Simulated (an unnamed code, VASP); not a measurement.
# BaO in two plane-wave programs

Aim: how closely do two programs agree when they are given the same cell, functional and k mesh? The cell is taken from a series of runs on this material, whose earlier steps may have relaxed, scaled, displaced or heated it; both programs get it as it stands.

Calculated with the unnamed code; plane waves, with VASP 6.6.1 beside it; PBEsol.

## Step 1: Set-up

The structure is cubic, space group Fm-3m (No. 225). Conventional cell: a = 5.500 Å, b = 5.500 Å, c = 5.500 Å, α = 90.00°, β = 90.00°, γ = 90.00°. Nearest to Ba lie 6 O at 2.75 Å. Nearest to O lie 6 Ba at 2.75 Å. Farther neighbours and most contacts between anions are not listed.

## Step 2: unnamed code: single point, PBEsol

The unnamed code runs on its default PAW (the set named soft_2) files.

A single point takes one fixed geometry, so differences don't come from the geometry; what else differs is listed under the comparison.

Input file input.yaml:

```yaml
crystal:
  lattice:
    - [0.0, 2.75, 2.75]
    - [2.75, 0.0, 2.75]
    - [2.75, 2.75, 0.0]
  atoms:
    - { symbol: Ba, position: [0.0, 0.0, 0.0] }
    - { symbol: O, position: [0.5, 0.5, 0.5] }
kpoints:
  mp_grid: { grid: [6, 6, 6] }
hamiltonian:
  xc: pbesol
scf:
  occupations: { method: gaussian, width: 0.1 }
output:
  forces: true
  stress: true
  eigenvalues: true
```

On the command line:

```sh
$ dft run input.yaml --threads 4 --pin off --max-ram 16384MiB --backend cpu --events-out ev --progress --plain --runs-dir out
```

Numbers of over 12 decimals in the logs are rounded to 6 here.

What it wrote:

```text
Engine: dft, aarch64-unknown-linux-gnu
Pseudopotentials: kind: paw
Pseudopotential: Ba, paw, valence charge 10, recommended cutoff 420 eV (normal), Ba.paw
Pseudopotential: O, paw, valence charge 6, recommended cutoff 420 eV (normal), O.paw
Functional definition: PBEsol
  exchange = pbesol_x
  correlation = pbesol_c
Crystal: 2 atoms, lattice volume = 41.594 Å³
Basis set: ecut = 420 eV, 869 PW (Γ), exchange–correlation on 54×54×54 points (8 copies of the dense FFT grid, shifted against one another)
Bands: 12, of which v1, the nominal top of the filled ones, is band 8 counted from 1 (7 counted from 0)
Symmetry: 48 space group operations
Space group: Fm-3m (ITA 225), of the structure as read, at distance tolerance 3.5e-5 Å
k-points: 16 of 216
Non-local potential: Ba, projectors of the file, l = 0: 3, l = 1: 2, l = 2: 2, l = 3: 2
Non-local potential: O, projectors of the file, l = 0: 2, l = 1: 2, l = 2: 1
PAW form: soft (Blöchl's): semilocal exchange-correlation on the pseudo side does not see the compensation charge
PAW frozen core: Ba, regenerated for the run's functional, and the local potential with it (the file was generated under x = pbe(κ = 0.804, μ = 0.219515), c = pbe(β = 0.066725))
PAW frozen core: O, regenerated for the run's functional, and the local potential with it (the file was generated under x = pbe(κ = 0.804, μ = 0.219515), c = pbe(β = 0.066725))
PAW one-centre angular grid: Ba, 194 points (default); XC on 64 Gauss nodes
PAW one-centre angular grid: O, 110 points (default); XC on 64 Gauss nodes
Initial density: superposition of atomic densities (neutral atoms: chi_scale 0, normalization atom), corrected by the library's trained network
Initial wavefunctions: pseudopotential atomic-orbital guess
Functional: x = pbesol(κ = 0.804, μ = 0.123457), c = pbesol(β = 0.046)
SCF iter   1: F=—  HF=-6426.105959 eV  |F-HF|=—  |Δ(HF+E_count)|=         —  Δρ=1.38e-2  dr2=7.94e-2  ethr=1.77e-3  ⟨swp⟩=7.8  Hψ=1501  notcnv=0
preconditioner: auto → none  [insulator: Δε(μ)=1.631 eV  Ē_g=13.168 eV  σ=0.100 eV  W_gap=1.00  n_scr=14 (ndim 8)  ℏωp=21.5 eV  f_vac=0.000  D(μ)=0.00/eV (n_scr^D=0)  ε∞_Penn≈3.7]
SCF iter   2: F=—  HF=-6426.088684 eV  |F-HF|=—  |Δ(HF+E_count)|=   1.73e-2  Δρ=2.53e-3  dr2=3.58e-3  ethr=4.97e-4  ⟨swp⟩=2.5  Hψ=438  notcnv=0
SCF iter   3: F=—  HF=-6426.088186 eV  |F-HF|=—  |Δ(HF+E_count)|=   4.98e-4  Δρ=5.84e-4  dr2=5.91e-5  ethr=2.24e-5  ⟨swp⟩=2.0  Hψ=237  notcnv=0
SCF iter   4: F=—  HF=-6426.088203 eV  |F-HF|=—  |Δ(HF+E_count)|=   1.69e-5  Δρ=1.62e-4  dr2=1.22e-5  ethr=3.69e-7  ⟨swp⟩=2.0  Hψ=264  notcnv=0
SCF iter   5: F=—  HF=-6426.088201 eV  |F-HF|=—  |Δ(HF+E_count)|=   2.04e-6  Δρ=1.68e-5  dr2=1.24e-7  ethr=7.62e-8  ⟨swp⟩=2.0  Hψ=245  notcnv=0
SCF iter   6: F=-6426.088201 eV  HF=-6426.088201 eV  |F-HF|=4.86e-10  |Δ(HF+E_count)|=   2.51e-8  Δρ=1.39e-6  dr2=7.20e-10  ethr=6.25e-10  ⟨swp⟩=5.9  Hψ=1053  notcnv=0
SCF 1 converged in 6 iterations: F = -6426.088201 eV  dr2 = 7.20e-10
  greatest PAW one-centre occupation: 0.955 electrons in one spin orbital (limit 2), on the Ba atom at site 0 (counted from 0), in its partial waves of l = 0
SCF converged after 6 iterations
Free energy (F): -6426.088201 eV
Harris-Foulkes:  -6426.088201 eV  (|F-HF|=4.86e-10)
Internal energy: -6426.088201 eV  (E = F + TS)
E sigma→0 (E₀):  -6426.088201 eV
Fermi energy:    9.639872 eV
--- Per-component energies (eV) ---
  E_band       = -12.620644
  E_kinetic    = 344.506258
  E_local      = -552.044794  (includes V_loc(G=0)·N_el)
  E_nonlocal   = 106.696157
  E_hartree    = 195.865126
  E_xc         = -241.550877
  E_vxc        = -231.493711  (∫ρ·V_xc dr)
  E_paw        = -5292.314194  (= ΣΔE_a)
  E_vpaw       = -72.016567  (= ΣTr[D̂ρ^β])
  E_aug_tail   = 0.002392  (compensation charges beyond the density's cutoff)
  E_ewald      = -987.434990
  E_core_change = 0.186721  (= ΣΔE_core)
  E_smearing   = -0.000000  (= −TS)
  E_closure    = 0.000000  (closes the sum)
  Σ components = -6426.088201   (vs F -6426.088201, Δ=0.00e0)
--- Forces (eV/Å), atoms counted from 1 ---
  atom   1  Ba    -0.00000000     0.00000000     0.00000000
  atom   2  O      0.00000000    -0.00000000    -0.00000000
  max |Σ_I F_I| component: 4.40e-29 eV/Å
--- Stress (GPa, compression-positive) ---
       -0.428274      -0.000000      -0.000000
        0.000000      -0.428274      -0.000000
       -0.000000       0.000000      -0.428274
  P = ⅓ Tr σ = -0.4283 GPa (-4.283 kbar)
--- Band table (eV; the first three rows and the last of 16) ---
  k-point 0: bands = [... 4 lower, -1.4971, 8.1851, 8.1851, 8.1851, 12.2161, 13.3923, 13.3923, 13.3923]
  k-point 1: bands = [... 4 lower, -1.5297, 7.6637, 7.8743, 7.8743, 12.9878, 13.4107, 13.8656, 13.8656]
  k-point 2: bands = [... 4 lower, -1.5927, 6.9029, 7.3434, 7.3434, 13.2005, 15.0616, 15.0616, 15.4305]
  k-point 15: bands = [... 4 lower, -1.7160, 7.5240, 8.4105, 8.5768, 11.8375, 14.6830, 15.4865, 18.0075]
```

It took 0.99 s on 4 threads of Arm Neoverse V2, shared host; peak memory 0.43 GiB.

In the SCF lines HF is the Harris–Foulkes energy and dr2 the Hartree energy of the density residual, in eV; the loop may stop once dr2 is under the threshold and the program's other checks hold. Hψ counts applications of the Hamiltonian.

The run ends at a pressure of -0.43 GPa.

## Step 3: VASP: single point, PBEsol

The same cell, functional, mesh and smearing now go to VASP, with its own data sets.

Lines of VASP's logs that name or quote its potential files are left out.

Input file INCAR:

```
  PREC = Accurate
  ENCUT = 520
  EDIFF = 1E-6
  ISMEAR = 0
  SIGMA = 0.1
  LREAL = False
  LASPH = True
  NELM = 80
  ALGO = Normal
  ISIF = 2
  LWAVE = False
  LCHARG = False
  GGA = PS
  NBANDS = 15
```

Input file POSCAR:

```
BaO
1.0
    0.0000000000      2.7500000000      2.7500000000
    2.7500000000      0.0000000000      2.7500000000
    2.7500000000      2.7500000000      0.0000000000
Ba O
1 1
Direct
    0.0000000000      0.0000000000      0.0000000000
    0.5000000000      0.5000000000      0.5000000000
```

Input file KPOINTS:

```
Automatic mesh
0
Gamma
  6 6 6
```

PAW data sets: Ba_sv and O (PBE family, release 64).

On the command line:

```sh
$ mpirun -np 1 vasp_std > vasp.out
```

What it wrote:

```text
[banner, memory and clock lines left out]
POSCAR found type information on POSCAR BaO
 POSCAR found :  2 types and       2 ions
|                                                                             |
|                                                                             |
|     You enforced a specific xc type in the INCAR file but a different       |
|     [... a line on the potential file left out ...]
|     I HOPE YOU KNOW WHAT YOU ARE DOING!                                     |
|                                                                             |

 LDA part: xc-table for (Slater+PW92), standard interpolation
 POSCAR, INCAR and KPOINTS ok, starting setup
 FFT: planning ... GRIDC
 FFT: planning ... GRID_SOFT
 FFT: planning ... GRID
 WAVECAR not read
 entering main loop
N       E                     dE             d eps       ncg     rms          rms(c)
DAV:   1     0.762902880449E+02    0.76290E+02   -0.78379E+03   480   0.991E+02
DAV:   2    -0.112448050199E+02   -0.87535E+02   -0.77637E+02   692   0.199E+02
DAV:   3    -0.147306939750E+02   -0.34859E+01   -0.34678E+01   586   0.402E+01
DAV:   4    -0.147663602903E+02   -0.35666E-01   -0.35662E-01   558   0.438E+00
DAV:   5    -0.147668622692E+02   -0.50198E-03   -0.50198E-03   578   0.449E-01    0.915E+00
DAV:   6    -0.126672864783E+02    0.20996E+01   -0.75851E+00   487   0.208E+01    0.633E+00
DAV:   7    -0.124369328144E+02    0.23035E+00   -0.60480E-01   544   0.598E+00    0.231E+00
DAV:   8    -0.123955681856E+02    0.41365E-01   -0.94259E-02   578   0.295E+00    0.518E-01
DAV:   9    -0.123953047006E+02    0.26349E-03   -0.77902E-03   557   0.809E-01    0.169E-01
DAV:  10    -0.123958696834E+02   -0.56498E-03   -0.15842E-03   515   0.302E-01    0.488E-02
DAV:  11    -0.123958433550E+02    0.26328E-04   -0.13301E-04   543   0.100E-01    0.241E-02
DAV:  12    -0.123958441355E+02   -0.78051E-06   -0.91967E-06   543   0.257E-02
   1 F= -.12395844E+02 E0= -.12395844E+02  d E =-.175176E-13
```

From OUTCAR (step 3):

```text
 ion  position               nearest neighbor table
   1  0.000  0.000  0.000-   2 2.75   2 2.75   2 2.75   2 2.75   2 2.75   2 2.75
   2  0.500  0.500  0.500-   1 2.75   1 2.75   1 2.75   1 2.75   1 2.75   1 2.75

----------------------------------------------------------------------------------------

  volume of cell :      41.5938

  direct lattice vectors                    reciprocal lattice vectors
     0.000000000  2.750000000  2.750000000    -0.181818182  0.181818182  0.181818182
     2.750000000  0.000000000  2.750000000     0.181818182 -0.181818182  0.181818182
     2.750000000  2.750000000  0.000000000     0.181818182  0.181818182 -0.181818182

 Following reciprocal coordinates:
            Coordinates               Weight
  0.000000  0.000000  0.000000      1.000000
  0.166667  0.000000  0.000000      8.000000
  0.333333  0.000000  0.000000      8.000000
  0.500000  0.000000  0.000000      4.000000
  0.166667  0.166667  0.000000      6.000000
  0.333333  0.166667  0.000000     24.000000
  0.500000  0.166667  0.000000     24.000000
 -0.333333  0.166667  0.000000     24.000000
 -0.166667  0.166667  0.000000     12.000000
  0.333333  0.333333  0.000000      6.000000
  0.500000  0.333333  0.000000     24.000000
 -0.333333  0.333333  0.000000     12.000000
  0.500000  0.500000  0.000000      3.000000
  0.500000  0.333333  0.166667     24.000000
 -0.333333  0.333333  0.166667     24.000000
 -0.333333  0.500000  0.166667     12.000000
   k-points           NKPTS =     16   k-points in BZ     NKDIM =     16   number of bands    NBANDS=     15
   number of dos      NEDOS =    301   number of ions     NIONS =      2
   total plane-waves  NPLWV =  27000
   dimension x,y,z NGX =    30 NGY =   30 NGZ =   30
   dimension x,y,z NGXF=    60 NGYF=   60 NGZF=   60
   ions per type =               1   1
   NGX,Y,Z   is equivalent  to a cutoff of  12.82, 12.82, 12.82 a.u.
   NGXF,Y,Z  is equivalent  to a cutoff of  25.65, 25.65, 25.65 a.u.
 SYSTEM =  unknown system
   PREC   = accura    normal or accurate (medium, high low for compatibility)
[...]
12       8.7385      0.00000
     13      11.1187      0.00000
     14      11.1187      0.00000
     15      15.7072      0.00000

 k-point     4 :       0.5000    0.0000    0.0000
  band No.  band energies     occupation
      1     -23.7026      2.00000
      2     -13.9368      2.00000
      3      -8.6636      2.00000
      4      -8.5633      2.00000
      5      -8.5633      2.00000
      6      -0.2867      2.00000
      7       0.2530      2.00000
      8       0.2530      2.00000
      9       6.7360      0.00000
     10       9.0627      0.00000
     11       9.0627      0.00000
     12       9.9761      0.00000
     13      12.5490      0.00000
     14      12.5490      0.00000
     15      15.2639      0.00000

 k-point     5 :       0.1667    0.1667    0.0000
  band No.  band energies     occupation
      1     -23.8996      2.00000
      2     -13.3456      2.00000
      3      -8.6040      2.00000
      4      -8.6040      2.00000
      5      -8.4334      2.00000
      6       0.4814      2.00000
      7       1.4238      2.00000
      8       1.4238      2.00000
      9       5.4063      0.00000
     10       6.3529      0.00000
     11       7.6044      0.00000
     12       7.6044      0.00000
     13       9.2078      0.00000
     14      10.1214      0.00000
     15      13.7344      0.00000

 k-point     6 :       0.3333    0.1667    0.0000
  band No.  band energies     occupation
      1     -23.7825      2.00000
      2     -13.5780      2.00000
      3      -8.7413      2.00000
      4      -8.7170      2.00000
      5      -8.6927      2.00000
      6       0.3075      2.00000
      7       0.9954      2.00000
      8       1.1243      2.00000
      9       5.2965      0.00000
     10       7.5571      0.00000
     11       8.7970      0.00000
     12       8.8062      0.00000
     13      10.3560      0.00000
     14      11.1137      0.00000
     15      16.0931      0.00000

------------------------ aborting loop because EDIFF is reached ----------------------------------------

  FORCE on cell =-STRESS in cart. coord.  units (eV):
  Direction    XX          YY          ZZ          XY          YZ          ZX
  --------------------------------------------------------------------------------------
  augment    -2.74875    -2.74875    -2.74875    -0.00002    -0.00002    -0.00002
  -------------------------------------------------------------------------------------
  Total        0.3717023      0.3717023      0.3717023     -0.0000000     -0.0000000      0.0000000
  in kB       14.3178483     14.3178483     14.3178483     -0.0000000     -0.0000000      0.0000000
  external PRESSURE =      14.3178483 kB  Pullay stress =       0.0000000 kB

 VOLUME and BASIS-vectors are now :
 -----------------------------------------------------------------------------
  energy-cutoff  :      520.00
  volume of cell :       41.59
      direct lattice vectors                 reciprocal lattice vectors
     0.000000000  2.750000000  2.750000000    -0.181818182  0.181818182  0.181818182
     2.750000000  0.000000000  2.750000000     0.181818182 -0.181818182  0.181818182
     2.750000000  2.750000000  0.000000000     0.181818182  0.181818182 -0.181818182

 POSITION                                       TOTAL-FORCE (eV/Angst)
 -----------------------------------------------------------------------------------
      0.00000      0.00000      0.00000        -0.000000      0.000000     -0.000000
      2.75000      2.75000      2.75000         0.000000     -0.000000      0.000000
 -----------------------------------------------------------------------------------
    total drift:                                0.000000      0.000000      0.000000

  FREE ENERGIE OF THE ION-ELECTRON SYSTEM (eV)
  ---------------------------------------------------
  free  energy   TOTEN  =       -12.3958441355 eV

  energy  without entropy=      -12.3958441355  energy(sigma->0) =      -12.39584414

[... 10 further parts left out ...]
```

Harder data sets than Ba_sv exist (the GW ones), and pressures, volumes and forces can shift noticeably with them.

## Step 4: Differences

Known differences besides the potentials themselves: the cutoff is 420 eV in the unnamed code and 520 eV in VASP; the unnamed code makes its cores anew for this functional, VASP keeps those of its PBE data sets. Total energies have different zeros and are not compared.

The two programs side by side:

```tsv
quantity	unnamed code	VASP	difference
pressure (GPa)	-0.43	1.43	-1.86
gap on the k mesh (eV)	1.859	1.790	+0.069
```

A gap on the mesh is an upper bound, since the band edges may lie between its points.

## Step 5: What came out

| Quantity | Value |
| --- | --- |
| difference in pressure (single point, PBEsol) | -1.9 GPa |
| difference in gap on the k mesh (single point, PBEsol) | 0.069 eV |

The difference in pressure is -1.9 GPa (single point, PBEsol), beyond the 1 GPa picked in this series as the mark of a large difference. What causes the difference of the single point, PBEsol pair stays open here. How closely two codes agree says nothing of how well the functional describes the real material.

[Lines on the potential files, build, host, timing and source positions are cut from VASP's logs without a mark.]

[Logs are printed without paths, hosts, clocks, repeated set-up lines and the standing remarks that a program may print on its own settings, such as how far it seeks lower states.]

[Hosts, paths, dates, database ids (printed as entryN), source tags and the programs' standing remarks are cut or masked in the printed files.]

[VASP runs that did not converge can be left out without a line of their own.]
